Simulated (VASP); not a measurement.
# MgAu3 (Pm-3m) in VASP: a series of runs

Runs on MgAu3. Level: r2SCAN. Tasks: single point, relaxation of cell and atoms.

Program: VASP 6.6.1. These are calculated values, not measurements. Logs are shortened: lines on timing, memory, paths and dates and some standing lists are left out, and cuts for length are marked.

## (1) The cell of the first run

The structure is cubic, space group Pm-3m (No. 221). The conventional cell has a = 4.107 Å, b = 4.107 Å, c = 4.107 Å, α = 90.00°, β = 90.00°, γ = 90.00°. Within 3.8 Å of Mg (site symmetry m-3m) lie 12 Au at 2.90 Å. Within 3.8 Å of Au (site symmetry 4/mmm) lie 4 Mg at 2.90 Å and 8 Au at 2.90 Å.

## (2) Single point, r2SCAN

The input, POSCAR:

```
MgAu3
1.0
    4.1065273200      0.0000000000      0.0000000000
    0.0000000000      4.1065273200      0.0000000000
    0.0000000000      0.0000000000      4.1065273200
Mg Au
1 3
Direct
    0.0000000000      0.0000000000      0.0000000000
    0.5000000000      0.5000000000      0.0000000000
    0.5000000000      0.0000000000      0.5000000000
    0.0000000000      0.5000000000      0.5000000000
```

The input, INCAR.step1:

```
ALGO = Normal
EDIFF = 1E-4
ENCUT = 520
GGA = PE
ISMEAR = 0
LASPH = True
LCHARG = False
LREAL = False
LWAVE = True
NBANDS = 26
NELM = 100
PREC = Accurate
SIGMA = 0.1
```

The input, INCAR.step2:

```
ALGO = Normal
EDIFF = 1E-7
ENCUT = 520
ISIF = 2
ISMEAR = 0
ISTART = 1
LASPH = True
LCHARG = True
LELF = True
LMIXTAU = True
LREAL = False
LVHAR = True
LWAVE = False
METAGGA = R2SCAN
NBANDS = 26
NELM = 100
PREC = Accurate
SIGMA = 0.1
```

The input, KPOINTS:

```
k-points
0
Gamma
  10 10 10
```

Potentials or basis: VASP PAW PBE potentials, release 64 (Mg, Au).

The run is started by

```sh
> cat potpaw_PBE.64/Mg/POTCAR potpaw_PBE.64/Au/POTCAR > POTCAR
> cp INCAR.step1 INCAR
> mpirun -np 1 vasp_std > vasp.out
> cp INCAR.step2 INCAR
> mpirun -np 1 vasp_std > vasp.out
```

OUTCAR:

```text
EDIFF = 1E-7
   ENCUT = 520
   ISIF = 2
   ISMEAR = 0
   ISTART = 1
   LASPH = True
   LREAL = False
   METAGGA = R2SCAN
   NELM = 100
   PREC = Accurate

 ion  position               nearest neighbor table
   1  0.000  0.000  0.000-   2 2.90   3 2.90   4 2.90   3 2.90   4 2.90   2 2.90   4 2.90   4 2.90
                             2 2.90   3 2.90   3 2.90   2 2.90
   2  0.500  0.500  0.000-   1 2.90   3 2.90   4 2.90   3 2.90   4 2.90   1 2.90   3 2.90   3 2.90
                             1 2.90   4 2.90   4 2.90   1 2.90
   3  0.500  0.000  0.500-   1 2.90   2 2.90   4 2.90   1 2.90   2 2.90   2 2.90   4 2.90   2 2.90
                             1 2.90   4 2.90   1 2.90   4 2.90
   4  0.000  0.500  0.500-   1 2.90   2 2.90   3 2.90   1 2.90   2 2.90   1 2.90   3 2.90   1 2.90
                             2 2.90   3 2.90   2 2.90   3 2.90

  LATTYP: Found a simple cubic cell.
 ALAT       =     4.1065273200

  Lattice vectors:

 A1 = (   4.1065273200,   0.0000000000,   0.0000000000)
 A2 = (   0.0000000000,   4.1065273200,   0.0000000000)
 A3 = (   0.0000000000,   0.0000000000,   4.1065273200)

Analysis of symmetry for initial positions (statically):
=====================================================================
 Subroutine PRICEL returns:
 Original cell was already a primitive cell.

 Routine SETGRP: Setting up the symmetry group for a
 simple cubic supercell.

 Subroutine GETGRP returns: Found 48 space group operations
 (whereof 48 operations were pure point group operations)
 out of a pool of 48 trial point group operations.

The static configuration has the point symmetry O_h .

Analysis of symmetry for dynamics (positions and initial velocities):
=====================================================================
 Subroutine PRICEL returns:
 Original cell was already a primitive cell.

 Routine SETGRP: Setting up the symmetry group for a
 simple cubic supercell.

 Subroutine GETGRP returns: Found 48 space group operations
 (whereof 48 operations were pure point group operations)
 out of a pool of 48 trial point group operations.

The dynamic configuration has the point symmetry O_h .

 Subroutine INISYM returns: Found 48 space group operations
 (whereof 48 operations are pure point group operations),
 and found     1 'primitive' translations

----------------------------------------------------------------------------------------

                                     Primitive cell

  volume of cell :      69.2507

  direct lattice vectors                    reciprocal lattice vectors
     4.106527320  0.000000000  0.000000000     0.243514756  0.000000000  0.000000000
     0.000000000  4.106527320  0.000000000     0.000000000  0.243514756  0.000000000
     0.000000000  0.000000000  4.106527320     0.000000000  0.000000000  0.243514756

  length of vectors
     4.106527320  4.106527320  4.106527320     0.243514756  0.243514756  0.243514756

  position of ions in fractional coordinates (direct lattice)
     0.000000000  0.000000000  0.000000000
     0.500000000  0.500000000  0.000000000
     0.500000000  0.000000000  0.500000000
     0.000000000  0.500000000  0.500000000

  ion indices of the primitive-cell ions
   primitive index   ion index
                 1           1
                 2           2
                 3           3
                 4           4

----------------------------------------------------------------------------------------

 KPOINTS: k-points

Automatic generation of k-mesh.
 Grid dimensions read from file:
 generate k-points for:   10   10   10

 Generating k-lattice:

  Cartesian coordinates                     Fractional coordinates (reciprocal lattice)
     0.024351476  0.000000000  0.000000000     0.100000000  0.000000000  0.000000000
     0.000000000  0.024351476  0.000000000     0.000000000  0.100000000  0.000000000
     0.000000000  0.000000000  0.024351476     0.000000000  0.000000000  0.100000000

  Length of vectors
     0.024351476  0.024351476  0.024351476

  Shift w.r.t. Gamma in fractional coordinates (k-lattice)
     0.000000000  0.000000000  0.000000000

 Subroutine IBZKPT returns following result:
 ===========================================

 Found     56 irreducible k-points:

 Following reciprocal coordinates:
            Coordinates               Weight
  0.000000  0.000000  0.000000      1.000000
  0.100000  0.000000  0.000000      6.000000
  0.200000  0.000000  0.000000      6.000000
  0.300000  0.000000  0.000000      6.000000
  0.400000  0.000000  0.000000      6.000000
  0.500000  0.000000  0.000000      3.000000
[... 16 lines left out ...]
  0.200000  0.100000  0.100000     24.000000
  0.300000  0.100000  0.100000     24.000000
 [... further k-points ...]
   k-points           NKPTS =     56   k-points in BZ     NKDIM =     56   number of bands    NBANDS=     26
   number of dos      NEDOS =    301   number of ions     NIONS =      4
   total plane-waves  NPLWV =  32768
   dimension x,y,z NGX =    32 NGY =   32 NGZ =   32
   dimension x,y,z NGXF=    64 NGYF=   64 NGZF=   64
   ions per type =               1   3
   NGX,Y,Z   is equivalent  to a cutoff of  12.95, 12.95, 12.95 a.u.
   NGXF,Y,Z  is equivalent  to a cutoff of  25.91, 25.91, 25.91 a.u.
 SYSTEM =  unknown system
   PREC   = accura    normal or accurate (medium, high low for compatibility)
   ISTART =      1    job   : 0-new  1-cont  2-samecut
   ICHARG =      0    charge: 1-file 2-atom 10-const
   ISPIN  =      1    spin polarized calculation?
   LNONCOLLINEAR =      F non collinear calculations
   LSORBIT =      F    spin-orbit coupling
   LASPH  =      T    aspherical Exc in radial PAW
   ENCUT  =  520.0 eV  38.22 Ry    6.18 a.u.   7.64  7.64  7.64*2*pi/ulx,y,z
   NELM   =    100;   NELMIN=  2; NELMDL=  0     # of ELM steps
   EDIFF  = 0.1E-06   stopping-criterion for ELM
   LREAL  =      F    real-space projection
   EDIFFG = 0.1E-05   stopping-criterion for IOM
   NSW    =      0    number of steps for IOM
   IBRION =     -1    ionic relax: 0-MD 1-quasi-New 2-CG
   NFREE  =      0    steps in history (QN), initial steepest desc. (CG)
   ISIF   =      2    stress and relaxation
   ISYM   =      2    0-nonsym 1-usesym 2-fastsym
   POTIM  = 0.5000    time-step for ionic-motion
   TEBEG  =    0.0;   TEEND  =   0.0 temperature during run
   PSTRESS=    0.0 pullay stress
   NELECT =      35.0000    total number of electrons
   NUPDOWN=      -1.0000    fix difference up-down
   EMIN   =  10.00;   EMAX   =-10.00  energy-range for DOS
   EFERMI =   0.00;   METHOD = LEGACY
   ISMEAR =     0;   SIGMA  =   0.10  broadening in eV -4-tet -1-fermi 0-gaus
   EFERMI_NEDOS =   21; number of points for ismear=-14 and -15
   IALGO  =     38    algorithm
   IMIX   =      4    mixing-type and parameters
     AMIX     =   0.40;   BMIX     =  1.00
     AMIX_MAG =   1.60;   BMIX_MAG =  1.00
  volume/ion in A,a.u.               =      17.31       116.83
  Fermi-wavevector in a.u.,A,eV,Ry     =   1.304036  2.464270 23.136829  1.700509
  Thomas-Fermi vector in A             =   2.434998
   LORBIT       =      0    0 simple, 1 ext, 2 COOP (PROOUT), +10 PAW based schemes
   METAGGA = R2SCAN    functional components
   LHFCALC =     F    Hartree Fock is set to
   AEXX    =    0.0000 exact exchange contribution
   IVDW    =     0    specifies the selected vdW correction
   LEPSILON=     F    determine dielectric tensor
   LRPA    =     F    only Hartree local field effects (RPA)
 non-spin polarized calculation
 Gauss-broadening in eV      SIGMA  =   0.10
  energy-cutoff  :      520.00
  volume of cell :       69.25
 maximum number of plane-waves:      1888
 NGX is ok and might be reduce to    32
   NGX = 15   NGY = 15   NGZ = 15

 number of electron      34.9999987 magnetization

 Free energy of the ion-electron system (eV)
  ---------------------------------------------------
  ext. energy  EPLUGINS =         0.00000000
  ---------------------------------------------------
  free energy    TOTEN  =      -157.52185853 eV

  energy without entropy =     -157.51688741  energy(sigma->0) =     -157.51937297

 E-fermi :   8.0793     XC(G=0): -12.6848

 val. band max:        8.0304530324   @ k =   0.3000   0.3000   0.3000
 cond. band min:       8.1313384614   @ k =   0.2000   0.2000   0.2000
 fundamental gap:      0.1008854290
 Fermi energy:         8.0793175328

 k-point     1 :       0.0000    0.0000    0.0000
  band No.  band energies     occupation
      1      -1.8631      2.00000
      2       0.7035      2.00000
      3       1.3811      2.00000
      4       1.3811      2.00000
      5       1.3811      2.00000
      6       1.4704      2.00000
[... 18 lines left out ...]
     25      17.6837      0.00000
     26      18.4157      0.00000

 k-point     2 :       0.1000    0.0000    0.0000
  band No.  band energies     occupation
      1      -1.7502      2.00000
      2       0.7677      2.00000
      3       1.4075      2.00000
      4       1.4336      2.00000
      5       1.4336      2.00000
      6       1.4732      2.00000
[... 18 lines left out ...]
     25      17.6186      0.00000
     26      17.7246      0.00000

 k-point     3 :       0.2000    0.0000    0.0000
  band No.  band energies     occupation
      1      -1.4188      2.00000
      2       0.9479      2.00000
      3       1.4735      2.00000
      4       1.4806      2.00000
      5       1.5880      2.00000
      6       1.5880      2.00000
[... 18 lines left out ...]
     25      16.8080      0.00000
     26      17.4987      0.00000

 k-point     4 :       0.3000    0.0000    0.0000
  band No.  band energies     occupation
      1      -0.8985      2.00000
      2       1.1986      2.00000
      3       1.4466      2.00000
      4       1.5813      2.00000
      5       1.8319      2.00000
      6       1.8319      2.00000
[... 18 lines left out ...]
     25      17.3254      0.00000
     26      18.6647      0.00000

 k-point     5 :       0.4000    0.0000    0.0000
  band No.  band energies     occupation
      1      -0.2761      2.00000
      2       1.2713      2.00000
      3       1.4898      2.00000
      4       1.6741      2.00000
      5       2.1255      2.00000
      6       2.1255      2.00000
[... 18 lines left out ...]
     25      17.2575      0.00000
     26      20.5369      0.00000

 k-point     6 :       0.5000    0.0000    0.0000
  band No.  band energies     occupation
      1       0.1085      2.00000
      2       1.1127      2.00000
      3       1.5885      2.00000
      4       1.7130      2.00000
      5       2.3033      2.00000
      6       2.3033      2.00000
[... 427 lines left out ...]
 k-point    21 :       0.5000    0.5000    0.0000
  band No.  band energies     occupation
      1       1.4141      2.00000
      2       1.4141      2.00000
      3       2.1177      2.00000
      4       2.1707      2.00000
      5       2.3263      2.00000
      6       2.5743      2.00000
[... 18 lines left out ...]
     25      16.3935      0.00000
     26      17.2988      0.00000

 k-point    22 :       0.1000    0.1000    0.1000
  band No.  band energies     occupation
      1      -1.5291      2.00000
      2       0.8929      2.00000
      3       1.4431      2.00000
      4       1.5124      2.00000
      5       1.5124      2.00000
      6       1.6320      2.00000
[... 18 lines left out ...]
     25      17.1025      0.00000
     26      18.3695      0.00000

 k-point    23 :       0.2000    0.1000    0.1000
  band No.  band energies     occupation
      1      -1.2079      2.00000
      2       1.0664      2.00000
      3       1.5152      2.00000
      4       1.5600      2.00000
      5       1.6395      2.00000
      6       1.7415      2.00000
[... 18 lines left out ...]
     25      17.4688      0.00000
     26      18.4638      0.00000

 k-point    24 :       0.3000    0.1000    0.1000
  band No.  band energies     occupation
      1      -0.7031      2.00000
      2       1.3087      2.00000
      3       1.5435      2.00000
      4       1.6395      2.00000
      5       1.8706      2.00000
      6       1.9288      2.00000
[... 18 lines left out ...]
     25      17.6508      0.00000
     26      18.1264      0.00000

 [... further k-points ...]
[... 5 lines left out ...]
  --------------------------------------------------------------------------------------
  -------------------------------------------------------------------------------------
  Total       -0.0613315     -0.0613315     -0.0613315      0.0000000      0.0000000     -0.0000000
  in kB       -1.4189603     -1.4189603     -1.4189603      0.0000000      0.0000000     -0.0000000
  external PRESSURE =      -1.4189603 kB  Pullay stress =       0.0000000 kB

 VOLUME and BASIS-vectors are now :
 -----------------------------------------------------------------------------
  energy-cutoff  :      520.00
  volume of cell :       69.25
      direct lattice vectors                 reciprocal lattice vectors
     4.106527320  0.000000000  0.000000000     0.243514756  0.000000000  0.000000000
     0.000000000  4.106527320  0.000000000     0.000000000  0.243514756  0.000000000
     0.000000000  0.000000000  4.106527320     0.000000000  0.000000000  0.243514756

 POSITION                                       TOTAL-FORCE (eV/Angst)
 -----------------------------------------------------------------------------------
      0.00000      0.00000      0.00000         0.000000      0.000000      0.000000
      2.05326      2.05326      0.00000         0.000000      0.000000      0.000000
      2.05326      0.00000      2.05326         0.000000      0.000000      0.000000
      0.00000      2.05326      2.05326         0.000000      0.000000      0.000000
 -----------------------------------------------------------------------------------
    total drift:                                0.000000     -0.000000     -0.000000

  FREE ENERGIE OF THE ION-ELECTRON SYSTEM (eV)
  ---------------------------------------------------
  free  energy   TOTEN  =      -157.5218585323 eV

  energy  without entropy=     -157.5168874064  energy(sigma->0) =     -157.51937297
```

Run time: 3.5 min. Hardware: 1 thread of AMD EPYC 7R13 (Zen 3), shared host; peak memory 0.21 GiB.

What came out:

- Free energy: -157.5219 eV
- Pressure: -0.1 GPa
- Band gap on the k mesh: zero (an odd number of electrons rules out a gap without spin polarisation)

Caveat: the PAW data sets were made with another functional, which shifts forces and pressure a little; spin-orbit coupling is left out, which moves the levels of the heavy elements.

## (3) Single point, r2SCAN

POSCAR is that of step 2.

The input, INCAR.step1:

```
SYSTEM = MgAu3
  ALGO = Normal
  EDIFF = 1E-4
  ENCUT = 520
  GGA = PE
  ISMEAR = 0
  LASPH = .TRUE.
  LCHARG = .FALSE.
  LREAL = .FALSE.
  LWAVE = .TRUE.
  NBANDS = 26
  NELM = 100
  PREC = Accurate
  SIGMA = 0.1
```

The input, INCAR.step2:

```
SYSTEM = MgAu3
  ALGO = Normal
  EDIFF = 1E-6
  ENCUT = 520
  ISIF = 2
  ISMEAR = 0
  ISTART = 1
  LASPH = .TRUE.
  LCHARG = .FALSE.
  LMIXTAU = .TRUE.
  LREAL = .FALSE.
  LWAVE = .FALSE.
  METAGGA = R2SCAN
  NBANDS = 26
  NELM = 100
  PREC = Accurate
  SIGMA = 0.1
```

The input, KPOINTS:

```
k-points
0
G
  10 10 10
  0 0 0
```

Potentials or basis: VASP PAW PBE potentials, release 64 (Mg, Au).

The run is started by

```sh
> cat potpaw_PBE.64/Mg/POTCAR potpaw_PBE.64/Au/POTCAR > POTCAR
> cp INCAR.step1 INCAR
> mpirun -np 1 vasp_std > vasp.out
> cp INCAR.step2 INCAR
> mpirun -np 1 vasp_std > vasp.out
```

Run time: 3.3 min. Hardware: 1 thread of AMD EPYC 7R13 (Zen 3), shared host; peak memory 0.21 GiB.

It converged, with:

| Item | Value |
| --- | --- |
| Free energy | -157.5219 eV |
| Pressure | -0.1 GPa |
| Band gap on the k mesh | zero (an odd number of electrons rules out a gap without spin polarisation) |

Levels at points of the mesh, in eV from the Fermi level:
```
           k point  band 15  band 16  band 17  band 18  band 19  band 20
(0.00, 0.00, 0.00)    -2.21    -2.21     0.57     0.57     0.57     4.26
(0.50, 0.00, 0.00)    -3.92    -3.20    -2.20     4.39     4.39     4.58
(0.50, 0.50, 0.00)    -3.78    -3.74    -1.54    -0.80    -0.80     7.14
(0.50, 0.50, 0.50)    -2.55    -1.52    -1.52    -1.52    -1.00     1.54
```

Caveat: the PAW data sets were made with another functional, which shifts forces and pressure a little; spin-orbit coupling is left out, which moves the levels of the heavy elements.

[end of part 1 of 2]
